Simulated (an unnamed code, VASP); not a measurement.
# Zn16Si25P6O81 (glassy 57SiO2-36ZnO-7P2O5 (mol %)): VASP beside the unnamed code

Wanted: the spread between two codes on one cell, functional and k mesh. Of the first pair: The structure shown is the start of the unnamed-code relaxation below; VASP solves that cell, so the two are compared at the walk's first step.

Calculated with the unnamed code; plane waves, with VASP 6.6.1 beside it; revPBE.

### Step 1. Starting point

The cell holds 128 atoms: 25 Si, 16 Zn, 6 P and 81 O. Its edges and angles: a = 12.143 Å, b = 11.855 Å, c = 11.835 Å, α = 90.0°, β = 89.6°, γ = 92.9°. As first built, before any earlier steps moved the atoms or strained the cell (in the runner's words): 128 atoms (25 Si, 16 Zn, 6 P, 81 O) placed at random at 2.93 g/cm^3, melted at 4000 K for 10 ps at fixed volume with the Morse and Coulomb pair potential with partial charges (Pedone, Malavasi, Menziani, Cormack and Segre, J. Phys. Chem. B 110, 11780 (2006)). Quenched from 4000 K to 300 K at 25 K/ps and fixed volume, held 10 ps at zero pressure.

### Step 2. The unnamed code: relaxation, revPBE

The unnamed code runs on its default PAW (the set named soft_2) files.

The two programs are compared at the cell with which this relaxation starts, whose forces are those of its first step.

input.yaml reads:

```yaml
crystal:
  lattice:
    - [12.13881, -0.30449, 0.04322]
    - [-0.30449, 11.85148, -0.0043]
    - [0.04322, -0.0043, 11.83511]
  atoms:
    - { symbol: Si, position: [0.95073, 0.53271, 0.51836] }
    - { symbol: Si, position: [0.45007, 0.19539, 0.42457] }
    - { symbol: Si, position: [0.79658, 0.83307, 0.98097] }
    - { symbol: Si, position: [0.93365, 0.77863, 0.44229] }
    - { symbol: Si, position: [0.17629, 0.78166, 0.47942] }
    - { symbol: Si, position: [0.63981, 0.20329, 0.24314] }
    - { symbol: Si, position: [0.56251, 0.30906, 0.63606] }
    - { symbol: Si, position: [0.68531, 0.09426, 0.71979] }
    - { symbol: Si, position: [0.48031, 0.92437, 0.74802] }
    - { symbol: Si, position: [0.10198, 0.21659, 0.08435] }
    - { symbol: Si, position: [0.09487, 0.09248, 0.72986] }
    - { symbol: Si, position: [0.32117, 0.0934, 0.84048] }
    - { symbol: Si, position: [0.52547, 0.07742, 0.08071] }
    - { symbol: Si, position: [0.03669, 0.8799, 0.88236] }
    - { symbol: Si, position: [0.87989, 0.49312, 0.09665] }
    - { symbol: Si, position: [0.47867, 0.51532, 0.77679] }
    - { symbol: Si, position: [0.02942, 0.30176, 0.83849] }
    - { symbol: Si, position: [0.1426, 0.54972, 0.36759] }
    - { symbol: Si, position: [0.19937, 0.98057, 0.05028] }
    - { symbol: Si, position: [0.16734, 0.73652, 0.73958] }
    - { symbol: Si, position: [0.08442, 0.13032, 0.48289] }
    - { symbol: Si, position: [0.13466, 0.48059, 0.684] }
    - { symbol: Si, position: [0.86156, 0.23048, 0.14163] }
    - { symbol: Si, position: [0.90866, 0.80936, 0.19691] }
    - { symbol: Si, position: [0.73493, 0.08249, 0.95778] }
    - { symbol: Zn, position: [0.75963, 0.87294, 0.59654] }
    - { symbol: Zn, position: [0.26999, 0.9947, 0.3271] }
    - { symbol: Zn, position: [0.30246, 0.35402, 0.24699] }
    - { symbol: Zn, position: [0.68768, 0.56217, 0.26087] }
    - { symbol: Zn, position: [0.83253, 0.13599, 0.50789] }
[... 92 atom lines left out ...]
    - { symbol: O, position: [0.87842, 0.87935, 0.5025] }
    - { symbol: O, position: [0.60759, 0.12566, 0.97504] }
    - { symbol: O, position: [0.09164, 0.0572, 0.59914] }
    - { symbol: O, position: [0.57081, 0.76299, 0.04036] }
    - { symbol: O, position: [0.37722, 0.51691, 0.86188] }
    - { symbol: O, position: [0.83942, 0.51118, 0.96711] }
kpoints:
  mp_grid: { grid: [1, 1, 1] }
hamiltonian:
  xc: revpbe
scf:
  occupations: { method: fixed }
output:
  forces: true
  eigenvalues: true
  stress: true
relax:
  f_tol: 0.05
  max_steps: 70
```

Run with:

```sh
$ dft run input.yaml --threads 4 --pin off --max-ram 8192MiB --backend cpu --events-out ev --progress --plain --runs-dir out
```

Numbers of over 12 decimals in the logs are rounded to 6 here.

What it wrote:

```text
Warning: output.stress: scf.convergence.dr2_threshold = 1e-7 eV (the SCF's general default) is looser than the 1.08e-8 eV advised for a printed stress (1e-10 eV for each atom of the cell: 128, of which 108 are counted). What an SCF threshold leaves in a stress goes as its square root, and in the free energy as the threshold itself, and one threshold admits the most on a small cell: [figures from the program's tests c [...]
Engine: dft, x86_64-unknown-linux-gnu
Pseudopotentials: kind: paw
Pseudopotential: Si, paw, valence charge 4, recommended cutoff 420 eV (normal), Si.paw
Pseudopotential: Zn, paw, valence charge 12, recommended cutoff 420 eV (normal), Zn.paw
Pseudopotential: P, paw, valence charge 5, recommended cutoff 420 eV (normal), P.paw
Pseudopotential: O, paw, valence charge 6, recommended cutoff 420 eV (normal), O.paw
Functional definition: revPBE
  parameter kappa = 1.245
  parameter beta = 0.066725
  exchange = pbe_x(kappa = kappa, mu = beta*pi^2/3)
  correlation = pbe_c(beta = beta)
Crystal: 128 atoms, lattice volume = 1701.513 Å³
Basis set: ecut = 420 eV, 33241 PW (Γ), exchange–correlation on 180×160×160 points (8 copies of the dense FFT grid, shifted against one another)
Bands: 532, of which v1, the nominal top of the filled ones, is band 404 counted from 1 (403 counted from 0)
Symmetry: 1 space group operations
Space group: P1 (ITA 1), of the structure as read, at distance tolerance 1.2e-4 Å
k-points: 1
Non-local potential: Si, projectors of the file, l = 0: 2, l = 1: 2, l = 2: 2
Non-local potential: Zn, projectors of the file, l = 0: 2, l = 1: 2, l = 2: 3, l = 3: 1
Non-local potential: P, projectors of the file, l = 0: 2, l = 1: 2, l = 2: 2
Non-local potential: O, projectors of the file, l = 0: 2, l = 1: 2, l = 2: 1
PAW form: soft (Blöchl's): semilocal exchange-correlation on the pseudo side does not see the compensation charge
PAW frozen core: Si, regenerated for the run's functional, and the local potential with it (the file was generated under x = pbe(κ = 0.804, μ = 0.219515), c = pbe(β = 0.066725))
PAW frozen core: Zn, regenerated for the run's functional, and the local potential with it (the file was generated under x = pbe(κ = 0.804, μ = 0.219515), c = pbe(β = 0.066725))
PAW frozen core: P, regenerated for the run's functional, and the local potential with it (the file was generated under x = pbe(κ = 0.804, μ = 0.219515), c = pbe(β = 0.066725))
PAW frozen core: O, regenerated for the run's functional, and the local potential with it (the file was generated under x = pbe(κ = 0.804, μ = 0.219515), c = pbe(β = 0.066725))
PAW one-centre angular grid: Si, 110 points (default); XC on 64 Gauss nodes
PAW one-centre angular grid: Zn, 590 points (default); XC on 64 Gauss nodes
PAW one-centre angular grid: P, 110 points (default); XC on 64 Gauss nodes
PAW one-centre angular grid: O, 110 points (default); XC on 64 Gauss nodes
Initial density: superposition of atomic densities (neutral atoms: chi_scale 0, normalization atom), corrected by the library's trained network
Initial wavefunctions: pseudopotential atomic-orbital guess
Functional: x = revpbe(κ = 1.245, μ = 0.219515), c = pbe(β = 0.066725)
SCF iter   1: F=—  HF=-119817.228996 eV  |F-HF|=—  |Δ(HF+E_count)|=         —  Δρ=4.06e-3  dr2=2.61e-1  ethr=1.77e-3  ⟨swp⟩=5.0  Hψ=2033  notcnv=0  defer=125
preconditioner: auto → Resta (q_TF=auto, 2.410 Å⁻¹)  ε∞=3.7  [insulator: Δε(μ)=3.478 eV  Ē_g=15.671 eV  n_scr=410 (ndim 8)  ℏωp=25.6 eV  f_vac=0.175  ε∞_Penn≈3.7]
SCF iter   2: F=—  HF=-119817.196701 eV  |F-HF|=—  |Δ(HF+E_count)|=   3.23e-2  Δρ=1.81e-3  dr2=4.56e-2  ethr=3.23e-5  ⟨swp⟩=3.0  Hψ=940  notcnv=0  defer=126
SCF iter   3: F=—  HF=-119817.200752 eV  |F-HF|=—  |Δ(HF+E_count)|=   4.05e-3  Δρ=1.00e-3  dr2=1.75e-2  ethr=5.65e-6  ⟨swp⟩=3.0  Hψ=736  notcnv=0  defer=126
[...]
- { symbol: Si, position: [0.131225, 0.476165, 0.675375] }
    - { symbol: Si, position: [0.858187, 0.225434, 0.149250] }
    - { symbol: Si, position: [0.916018, 0.796050, 0.191047] }
    - { symbol: Si, position: [0.731987, 0.079810, 0.960932] }
    - { symbol: Zn, position: [0.757301, 0.875233, 0.591349] }
    - { symbol: Zn, position: [0.276561, 1.009086, 0.327609] }
    - { symbol: Zn, position: [0.302039, 0.354860, 0.243931] }
    - { symbol: Zn, position: [0.694581, 0.555991, 0.266012] }
    - { symbol: Zn, position: [0.827478, 0.133910, 0.499439] }
    - { symbol: Zn, position: [0.296873, 0.648123, 0.910318] }
    - { symbol: Zn, position: [0.346305, 0.254503, 0.021969] }
    - { symbol: Zn, position: [0.326606, 0.794425, 0.186936] }
    - { symbol: Zn, position: [0.543089, 0.703939, 0.605742] }
    - { symbol: Zn, position: [0.337811, 0.573320, 0.544258] }
    - { symbol: Zn, position: [0.625578, 0.622547, 0.988870] }
    - { symbol: Zn, position: [0.237029, 0.333611, 0.477033] }
    - { symbol: Zn, position: [0.557534, 0.283902, 0.886661] }
    - { symbol: Zn, position: [0.430693, 0.914959, 0.488071] }
    - { symbol: Zn, position: [0.727392, 0.647597, 0.765563] }
    - { symbol: Zn, position: [0.012160, 0.037369, 0.282188] }
    - { symbol: P, position: [0.808334, 0.430667, 0.863348] }
    - { symbol: P, position: [0.480049, 0.828088, 0.996850] }
    - { symbol: P, position: [0.534489, 0.402753, 0.128114] }
    - { symbol: P, position: [0.085848, 0.618627, 0.112664] }
    - { symbol: P, position: [0.502451, 0.720570, 0.350615] }
    - { symbol: P, position: [0.737401, 0.397631, 0.478824] }
    - { symbol: O, position: [0.613954, 0.507623, 0.111395] }
    - { symbol: O, position: [0.279950, 0.034780, 0.953569] }
    - { symbol: O, position: [0.018331, 0.501478, 0.107855] }
    - { symbol: O, position: [0.276717, 0.770584, 0.805845] }
    - { symbol: O, position: [0.766860, 0.111099, 0.830170] }
    - { symbol: O, position: [0.399624, 0.204418, 0.872243] }
    - { symbol: O, position: [0.776612, 0.199435, 0.260148] }
    - { symbol: O, position: [0.363718, 0.774376, 0.021451] }
    - { symbol: O, position: [0.417005, 0.148862, 0.122180] }
    - { symbol: O, position: [0.149330, 0.090276, 0.363743] }
    - { symbol: O, position: [0.523028, 0.848499, 0.372793] }
    - { symbol: O, position: [0.890708, 0.744655, 0.317512] }
    - { symbol: O, position: [0.802047, 0.504962, 0.759342] }
    - { symbol: O, position: [0.743194, 0.047515, 0.608611] }
    - { symbol: O, position: [0.238901, 0.449634, 0.596064] }
    - { symbol: O, position: [0.694513, 0.416243, 0.361127] }
    - { symbol: O, position: [0.971968, 0.920508, 0.191111] }
    - { symbol: O, position: [0.705856, 0.362120, 0.900846] }
    - { symbol: O, position: [0.846830, 0.353569, 0.111471] }
    - { symbol: O, position: [0.942720, 0.680292, 0.529428] }
    - { symbol: O, position: [0.177291, 0.797521, 0.609382] }
    - { symbol: O, position: [0.955506, 0.112231, 0.419327] }
    - { symbol: O, position: [0.454385, 0.663965, 0.464713] }
    - { symbol: O, position: [0.805263, 0.795067, 0.114506] }
[...]
- { symbol: O, position: [0.052767, 0.769363, 0.799402] }
    - { symbol: O, position: [0.069827, 0.826662, 0.414011] }
    - { symbol: O, position: [0.874429, 0.891002, 0.490584] }
    - { symbol: O, position: [0.604976, 0.128849, 0.981689] }
    - { symbol: O, position: [0.092244, 0.051488, 0.589323] }
    - { symbol: O, position: [0.568080, 0.761376, 0.050056] }
    - { symbol: O, position: [0.366181, 0.512931, 0.872198] }
    - { symbol: O, position: [0.850914, 0.512218, 0.963392] }
```

Elapsed: 4.3 min, on 4 threads of Intel Xeon 6975P-C (Granite Rapids), shared host; peak memory 2.8 GiB.

### Step 3. VASP: single point, revPBE, start cell, pair 1

The same cell, functional and mesh now go to VASP, with its own data sets.

Lines of VASP's logs that name or quote its potential files are left out.

INCAR reads:

```
SYSTEM = Zn16Si25P6O81
PREC = Accurate
ENCUT = 520
EDIFF = 1E-06
NELM = 120
ISMEAR = 0
SIGMA = 0.01
LREAL = Auto
ALGO = Normal
GGA = RE
NBANDS = 496
LORBIT = 11
LWAVE = .FALSE.
LCHARG = .FALSE.
ISIF = 2
LASPH = .TRUE.
GGA_COMPAT = .FALSE.
EFERMI = MIDGAP
NCORE = 4
```

POSCAR reads:

```
Zn16Si25P6O81
1.0
   12.1388100000     -0.3044900000      0.0432200000
   -0.3044900000     11.8514800000     -0.0043000000
    0.0432200000     -0.0043000000     11.8351100000
Si Zn P O
25 16 6 81
Direct
    0.9507276153      0.5327111873      0.5183559942
    0.4500725147      0.1953906360      0.4245662310
    0.7965824478      0.8330663806      0.9809671302
    0.9336473960      0.7786274929      0.4422938070
    0.1762930327      0.7816611052      0.4794160559
    0.6398065744      0.2032877090      0.2431427927
    0.5625110812      0.3090596321      0.6360580702
    0.6853137258      0.0942638616      0.7197893450
    0.4803133346      0.9243712262      0.7480214087
    0.1019790096      0.2165901900      0.0843527272
    0.0948704704      0.0924800545      0.7298620260
    0.3211692991      0.0933982018      0.8404840069
    0.5254704081      0.0774205029      0.0807108744
    0.0366911187      0.8799041315      0.8823574768
    0.8798863787      0.4931225643      0.0966523959
    0.4786660642      0.5153186976      0.7767927736
    0.0294215296      0.3017567485      0.8384903863
    0.1426002238      0.5497204561      0.3675927487
    0.1993688809      0.9805713755      0.0502825689
    0.1673391179      0.7365184172      0.7395820261
    0.0844160733      0.1303196108      0.4828862521
    0.1346567978      0.4805933824      0.6840026569
    0.8615636855      0.2304814718      0.1416340269
    0.9086584268      0.8093608648      0.1969063266
    0.7349337787      0.0824874552      0.9577765528
    0.7596312902      0.8729428945      0.5965404960
    0.2699885754      0.9947040680      0.3271037043
    0.3024613280      0.3540197938      0.2469896694
    0.6876785770      0.5621671707      0.2608675247
    0.8325327342      0.1359899192      0.5078873531
[... 92 atom lines left out ...]
    0.8784169227      0.8793526133      0.5024977408
    0.6075902108      0.1256634451      0.9750378580
    0.0916417162      0.0571979438      0.5991397795
    0.5708120317      0.7629916365      0.0403638300
    0.3772234705      0.5169115460      0.8618778466
    0.8394192829      0.5111811637      0.9671070550
```

KPOINTS reads:

```
Automatic mesh
0
Gamma
1 1 1
0 0 0
```

The projector-augmented-wave data sets are Si, Zn, P and O (PBE family, release 64).

Run with:

```sh
$ mpirun -np 16 vasp_gam
```

What it wrote:

```text
[banner, memory and clock lines left out]
running   16 mpi-ranks, on    1 nodes
[...]
|                                                                             |
|               ----> ADVICE to this user running VASP <----                  |
|                                                                             |
|     You enforced a specific xc type in the INCAR file but a different       |
|     [... a line on the potential file left out ...]
|     I HOPE YOU KNOW WHAT YOU ARE DOING!                                     |
|                                                                             |

 LDA part: xc-table for (Slater+PW92), standard interpolation
 POSCAR, INCAR and KPOINTS ok, starting setup
[...]
entering main loop
       N       E                     dE             d eps       ncg     rms          rms(c)
DAV:   1     0.138897750250E+05    0.13890E+05   -0.39796E+05   992   0.193E+03
DAV:   2     0.150372544285E+04   -0.12386E+05   -0.11854E+05  1096   0.553E+02
DAV:   3    -0.797255528461E+03   -0.23010E+04   -0.22324E+04  1064   0.249E+02
DAV:   4    -0.969793774134E+03   -0.17254E+03   -0.17089E+03  1168   0.759E+01
[...]
DAV:  20    -0.838253997815E+03    0.16199E-05   -0.16763E-05  1240   0.278E-02    0.911E-03
DAV:  21    -0.838253997666E+03    0.14884E-06   -0.17068E-05  1192   0.137E-02    0.545E-03
DAV:  22    -0.838253997709E+03   -0.43510E-07   -0.46055E-06   960   0.128E-02
   1 F= -.83825400E+03 E0= -.83825400E+03  d E =0.000000E+00
```

OUTCAR, selected parts (step 3):

```text
  Total      108.9244894    109.2137406    106.9590761      0.4930906      0.3316831     -1.8844189
  in kB      102.5653745    102.8377390    100.7147039      0.4643035      0.3123191     -1.7744048
  external PRESSURE =     102.0392725 kB  Pullay stress =       0.0000000 kB

 POSITION                                       TOTAL-FORCE (eV/Angst)
 -----------------------------------------------------------------------------------
     11.40090      6.02170      6.17360        -0.255198     -0.066489      0.096236
[...]
5.39210      6.72290      7.82500        -0.107038      0.174878     -0.417870
      7.71070      4.55440      6.78260        -0.095232      0.648977      0.146593
      6.06310      4.34290      8.75440        -0.378812      0.108487      0.382387
     11.98120      2.16720      2.04360         0.205505     -0.093084      0.664043
      5.83880      9.85490     10.18970         0.214414     -0.326157     -0.287038
      5.65470     11.08600      0.56240        -0.160640      0.191525      0.194319
      1.36070      4.58480      9.29300         0.596468     -0.028736      0.351033
      1.26430      7.31330      3.02240         0.071446      0.273034      0.178009
      0.33230     11.70030      9.51070        -0.231024     -0.000467      0.025689
      7.35260      3.49240      1.95520         0.321379      0.000395     -0.172432
      7.61100      2.35910      8.35290         0.160853      0.080770      0.190654
      2.60290      5.29060      4.14410         0.557227     -0.485337     -0.199612
[...]
-----------------------------------------------------------------------------------
    total drift:                               -0.012859     -0.001429     -0.003015

  FREE ENERGIE OF THE ION-ELECTRON SYSTEM (eV)
  ---------------------------------------------------
  free  energy   TOTEN  =      -838.2539977093 eV

  energy  without entropy=     -838.2539977093  energy(sigma->0) =     -838.25399771

[... 3 further parts left out ...]
[key lines of the parts left out:]
E-fermi :   3.0865
```

The run ends at a pressure of 10.20 GPa, with forces up to 1.5 eV/Å.

### Step 4. Differences

Known differences besides the potentials themselves: fixed occupations in the unnamed code, narrow Gaussian smearing in VASP; the cutoff is 420 eV in the unnamed code and 520 eV in VASP (PREC = Accurate, projectors in real space); the unnamed code makes its cores anew for this functional, VASP keeps those of its PBE data sets. Total energies have different zeros and are not compared.

Forces on 9 of the 128 atoms, those with the largest forces and the largest differences (eV/Å; atoms numbered as in POSCAR):

```
atom        unnamed x, y, z           VASP x, y, z
 O51    0.948, 0.828, 0.289    0.959, 0.940, 0.247
 O60   0.034, 0.709, -1.319   0.072, 0.563, -1.191
 O63  -0.598, 0.427, -1.368  -0.522, 0.335, -1.173
 O65  -1.114, -0.856, 0.353  -0.938, -0.733, 0.314
 O91  1.015, -0.406, -0.369  0.786, -0.284, -0.287
 O94   -0.851, 0.417, 0.961   -0.655, 0.401, 0.821
 O97  0.324, -1.252, -0.050  0.227, -0.981, -0.054
O104   1.317, 0.161, -1.031   1.177, 0.124, -0.966
O126   1.052, -0.684, 0.872   0.895, -0.520, 0.808
```

The forces differ by 57 meV/Å r.m.s., which is 14.9 % of the r.m.s. force of 0.381 eV/Å (both taken over all components).

### Step 5. The unnamed code: relaxation, revPBE

This run makes the geometry at which the two programs are then compared.

The structure compared here is the end of the unnamed-code relaxation.

This is the run of step 2 again, met here at its other cell.

(Part 1 of 2 ends here.)

[Lines on the potential files, build, host, timing and source positions are cut from VASP's logs without a mark.]

[Logs are printed without paths, hosts, clocks, repeated set-up lines and the standing remarks that a program may print on its own settings, such as how far it seeks lower states.]

[Hosts, paths, dates, database ids (printed as entryN), source tags and the programs' standing remarks are cut or masked in the printed files.]

[VASP runs that did not converge can be left out without a line of their own.]
